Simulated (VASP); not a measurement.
# GdGe (Cmcm) in VASP: single point with LDA+U

Aim: the single point of GdGe with LDA+U.

All numbers are computed with VASP 6.6.1; they aren't measurements. Logs are shortened: lines on timing, memory, paths and dates and some standing lists are left out, and cuts for length are marked.

**1. The cell of the first run**

It takes space group Cmcm (No. 63, orthorhombic). Conventional cell: a = 4.293 Å, b = 10.872 Å, c = 4.002 Å, α = 90.00°, β = 90.00°, γ = 90.00°. Gd (site symmetry m2m) has 7 Ge at 3.01 to 3.22 Å and 8 Gd at 3.66 to 4.00 Å within 4.1 Å. Within 3.5 Å of Ge (site symmetry m2m) lie 2 Ge at 2.66 Å and 7 Gd at 3.01 to 3.22 Å.

**2. Single point, LDA+U, collinear spin, ferromagnetic start**

Input file INCAR:

```
PREC = Accurate
ENCUT = 520
EDIFF = 1E-6
ISMEAR = -1
SIGMA = 0.05
LREAL = F
LASPH = T
NELM = 150
ALGO = Normal
ISIF = 2
LWAVE = F
LCHARG = F
ISPIN = 2
MAGMOM = 7 7 0 0
LORBIT = 11
LMAXMIX = 6
LDAU = T
LDAUTYPE = 2
LDAUL = 3 -1
LDAUU = 6 0
LDAUJ = 0 0
LDAUPRINT = 1
GGA = CA
NBANDS = 44
KPAR = 4
```

Input file KPOINTS:

```
Automatic mesh
0
Gamma
  8 8 8
```

Input file POSCAR:

```
GdGe
1.0
    2.1467476083     -5.4358715567      0.0000000000
    2.1467476083      5.4358715567      0.0000000000
    0.0000000000      0.0000000000      4.0018024600
Gd Ge
2 2
Direct
    0.1408788400      0.8591211600      0.2500000000
    0.8591211600      0.1408788400      0.7500000000
    0.4195552600      0.5804447400      0.2500000000
    0.5804447400      0.4195552600      0.7500000000
```

Potentials or basis: VASP PAW PBE potentials, release 64 (Gd, Ge_d).

Command:

```
> cat potpaw_PBE.64/Gd/POTCAR potpaw_PBE.64/Ge_d/POTCAR > POTCAR
> mpirun -np 4 vasp_std > vasp.out
```

OUTCAR:

```text
PREC = Accurate
   ENCUT = 520
   EDIFF = 1E-6
   ISMEAR = -1
   LREAL = F
   LASPH = T
   NELM = 150
   ISIF = 2
   ISPIN = 2
   LORBIT = 11
   GGA = CA

 ion  position               nearest neighbor table
   1  0.141  0.859  0.250-   4 3.01   4 3.01   4 3.01   4 3.01   3 3.03   3 3.22   3 3.22
   2  0.859  0.141  0.750-   3 3.01   3 3.01   3 3.01   3 3.01   4 3.03   4 3.22   4 3.22
   3  0.420  0.580  0.250-   4 2.66   4 2.66   2 3.01   2 3.01   2 3.01   2 3.01   1 3.03   1 3.22
                             1 3.22
   4  0.580  0.420  0.750-   3 2.66   3 2.66   1 3.01   1 3.01   1 3.01   1 3.01   2 3.03   2 3.22
                             2 3.22

  LATTYP: Found a base centered orthorhombic cell.
 ALAT       =     4.2934952166
 B/A-ratio  =     2.5321428265
 C/A-ratio  =     0.9320617022

  Lattice vectors:

 A1 = (   2.1467476083,  -5.4358715567,   0.0000000000)
 A2 = (   2.1467476083,   5.4358715567,   0.0000000000)
 A3 = (   0.0000000000,   0.0000000000,   4.0018024600)

Analysis of symmetry for initial positions (statically):
=====================================================================
 Subroutine PRICEL returns:
 Original cell was already a primitive cell.

 Routine SETGRP: Setting up the symmetry group for a
 base centered orthorhombic supercell.

 Subroutine GETGRP returns: Found  8 space group operations
 (whereof  4 operations were pure point group operations)
 out of a pool of  8 trial point group operations.

The static configuration has the point symmetry C_2h.
 The point group associated with its full space group is D_2h.

Analysis of symmetry for dynamics (positions and initial velocities):
=====================================================================
 Subroutine PRICEL returns:
 Original cell was already a primitive cell.

[... 245 lines left out ...]
  o =  0.9898  v =  0.9990  0.0000 -0.0458 -0.0000  0.0000  0.0000 -0.0000  0.0000  0.0000  0.0000  0.0000  0.0000  0.0000  0.0000      0.0000  0.0000  0.0000  0.0000  0.0000  0.0000  0.0000  0.0000  0.0000  0.0000  0.0000  0.0000  0.0000  0.0000
  o =  0.9898  v =  0.0000 -1.0000  0.0000  0.0000  0.0000  0.0000 -0.0000  0.0000  0.0000  0.0000  0.0000  0.0000  0.0000  0.0000      0.0000  0.0000  0.0000  0.0000  0.0000  0.0000  0.0000  0.0000  0.0000  0.0000  0.0000  0.0000  0.0000  0.0000
  o =  0.9900  v =  0.0000 -0.0000  0.0000 -0.0000 -0.6240 -0.0000  0.7814  0.0000  0.0000  0.0000  0.0000  0.0000  0.0000  0.0000      0.0000  0.0000  0.0000  0.0000  0.0000  0.0000  0.0000  0.0000  0.0000  0.0000  0.0000  0.0000  0.0000  0.0000
  o =  0.9901  v = -0.0000 -0.0000 -0.0000  0.0000  0.7814 -0.0000  0.6240  0.0000  0.0000  0.0000  0.0000  0.0000  0.0000  0.0000      0.0000  0.0000  0.0000  0.0000  0.0000  0.0000  0.0000  0.0000  0.0000  0.0000  0.0000  0.0000  0.0000  0.0000
  o =  0.9901  v =  0.0458  0.0000  0.9990 -0.0000  0.0000 -0.0000  0.0000  0.0000  0.0000  0.0000  0.0000  0.0000  0.0000  0.0000      0.0000  0.0000  0.0000  0.0000  0.0000  0.0000  0.0000  0.0000  0.0000  0.0000  0.0000  0.0000  0.0000  0.0000

 number of electron      63.9999980 magnetization      14.6202978

 Free energy of the ion-electron system (eV)
  ---------------------------------------------------
  ext. energy  EPLUGINS =         0.00000000
  ---------------------------------------------------
  free energy    TOTEN  =       -36.70319747 eV

  energy without entropy =      -36.68299801  energy(sigma->0) =      -36.69309774

 E-fermi :   4.6160     XC(G=0): -11.2158

 val. band max:        4.6129072894   @ k =   0.3750   0.2500   0.3750
 cond. band min:       4.6175928395   @ k =   0.3750  -0.0000   0.2500
 fundamental gap:      0.0046855501
 Fermi energy:         4.6159973319

 spin component 1

 k-point     1 :       0.0000    0.0000    0.0000
  band No.  band energies     occupation
      1     -40.3024      1.00000
      2     -40.2604      1.00000
      3     -19.5933      1.00000
      4     -19.5462      1.00000
      5     -19.4873      1.00000
      6     -19.4744      1.00000
[... 2249 lines left out ...]
     43       8.0078      0.00000
     44       8.1011      0.00000

 [... further k-points ...]

------------------------ aborting loop because EDIFF is reached ----------------------------------------

  FORCE on cell =-STRESS in cart. coord.  units (eV):
  Direction    XX          YY          ZZ          XY          YZ          ZX
  --------------------------------------------------------------------------------------
  -------------------------------------------------------------------------------------
  Total       -2.3884616     -2.6738780     -2.5852452      0.0000000     -0.0000000      0.0000000
  in kB      -40.9725540    -45.8686918    -44.3482514      0.0000000     -0.0000000      0.0000000
  external PRESSURE =     -43.7298324 kB  Pullay stress =       0.0000000 kB

 VOLUME and BASIS-vectors are now :
 -----------------------------------------------------------------------------
  energy-cutoff  :      520.00
  volume of cell :       93.40
      direct lattice vectors                 reciprocal lattice vectors
     2.146747608 -5.435871557  0.000000000     0.232910473 -0.091981570  0.000000000
     2.146747608  5.435871557  0.000000000     0.232910473  0.091981570  0.000000000
     0.000000000  0.000000000  4.001802460     0.000000000  0.000000000  0.249887397

 POSITION                                       TOTAL-FORCE (eV/Angst)
 -----------------------------------------------------------------------------------
      2.14675      3.90427      1.00045         0.000000      0.139500     -0.000000
      2.14675     -3.90427      3.00135         0.000000     -0.139500      0.000000
      2.14675      0.87457      1.00045         0.000000      0.139362      0.000000
      2.14675     -0.87457      3.00135         0.000000     -0.139362     -0.000000
 -----------------------------------------------------------------------------------
    total drift:                                0.000000     -0.000000     -0.000000

  FREE ENERGIE OF THE ION-ELECTRON SYSTEM (eV)
  ---------------------------------------------------
  free  energy   TOTEN  =       -36.7031974673 eV

  energy  without entropy=      -36.6829980142  energy(sigma->0) =      -36.69309774

 total charge

# of ion       s       p       d       f       tot
--------------------------------------------------
    1        2.028   5.574   0.620   6.941  15.162
    2        2.028   5.574   0.620   6.941  15.162
    3        1.137   1.252  10.008   0.000  12.397
    4        1.137   1.252  10.008   0.000  12.397
--------------------------------------------------
tot          6.329  13.652  21.256  13.882  55.119

 magnetization (x)

# of ion       s       p       d       f       tot
--------------------------------------------------
    1       -0.002  -0.059   0.135   6.907   6.981
    2       -0.002  -0.059   0.135   6.907   6.981
    3       -0.011  -0.021   0.006   0.000  -0.026
    4       -0.011  -0.021   0.006   0.000  -0.026
--------------------------------------------------
tot         -0.026  -0.159   0.281  13.813  13.910
```

Run time: 11 min. Hardware: 4 MPI ranks of Intel Xeon Platinum 8375C at 2.90GHz (Ice Lake), shared host; peak memory 0.7 GiB.

Results:

| Property | Result |
| --- | --- |
| Free energy | -36.7032 eV |
| Pressure | -4.4 GPa |
| Largest force | 0.140 eV/Å |
| Net moment | 14.62 μB per cell |
| Site moments | Gd +6.98; Ge -0.03 μB |
| Valence electrons inside the program's atomic spheres | Gd 15.16; Ge 12.40 |

Forces in eV/Å, atoms in the order of the input:
```
Gd   0.000  0.140  0.000
Gd   0.000 -0.140  0.000
Ge   0.000  0.139  0.000
Ge   0.000 -0.139  0.000
```

Stress tensor (GPa, compression positive):
```
-4.10  0.00  0.00
 0.00 -4.59  0.00
 0.00  0.00 -4.43
```

Levels at points of the mesh, in eV from the Fermi level:
Spin up:
```tsv
k point	band 35	band 36	band 37	band 38	band 39	band 40	band 41	band 42	band 43	band 44
(0.00, 0.00, 0.00)	-2.75	-1.95	-1.36	-1.30	0.18	0.62	1.13	2.15	2.44	2.63
(0.50, 0.00, 0.00)	-4.27	-3.03	-2.39	-1.97	-0.17	0.78	1.27	1.92	2.03	2.63
(0.50, 0.50, 0.00)	-2.31	-1.67	-1.64	-1.16	-1.02	1.29	1.61	1.63	1.91	2.02
(0.00, 0.00, 0.50)	-3.14	-3.14	-2.13	-2.13	-1.16	-1.16	2.64	2.64	3.47	3.48
(0.50, 0.00, 0.50)	-3.07	-3.07	-2.13	-2.13	-0.63	-0.63	3.01	3.01	3.07	3.07
(0.50, 0.50, 0.50)	-4.14	-4.14	-1.62	-1.62	-0.32	-0.32	1.51	1.51	2.02	2.02
```
Spin down:
```
           k point  band 21  band 22  band 23  band 24  band 25  band 26  band 27  band 28  band 29  band 30
(0.00, 0.00, 0.00)    -2.44    -1.75    -1.31    -0.86     0.71     0.86     1.74     2.12     2.27     2.76
(0.50, 0.00, 0.00)    -4.00    -2.66    -2.22    -1.73     0.33     1.30     1.40     2.38     2.50     2.66
(0.50, 0.50, 0.00)    -2.07    -1.58    -1.44    -0.78    -0.64     1.44     1.75     2.03     2.05     2.38
(0.00, 0.00, 0.50)    -2.95    -2.95    -1.82    -1.82    -0.66    -0.66     2.48     2.48     2.82     2.82
(0.50, 0.00, 0.50)    -2.84    -2.84    -1.79    -1.79    -0.02    -0.02     2.54     2.54     2.89     2.89
(0.50, 0.50, 0.50)    -3.87    -3.87    -1.38    -1.38     0.14     0.14     1.99     1.99     2.00     2.00
```

Eigenvalues of the final occupation matrices:
```tsv
site	spin	trace	eigenvalues
site 1 f	1	6.93	0.99 0.99 0.99 0.99 0.99 0.99 0.99
site 1 f	2	0.02	0.00 0.00 0.00 0.00 0.00 0.00 0.00
site 2 f	1	6.93	0.99 0.99 0.99 0.99 0.99 0.99 0.99
site 2 f	2	0.02	0.00 0.00 0.00 0.00 0.00 0.00 0.00
```

Caveat: the cell stands under tension; the PAW data sets were made with another functional, which shifts forces and pressure a little; spin-orbit coupling is left out, which moves the levels of the heavy elements. The state reached can hang on the start; a lower one may exist.
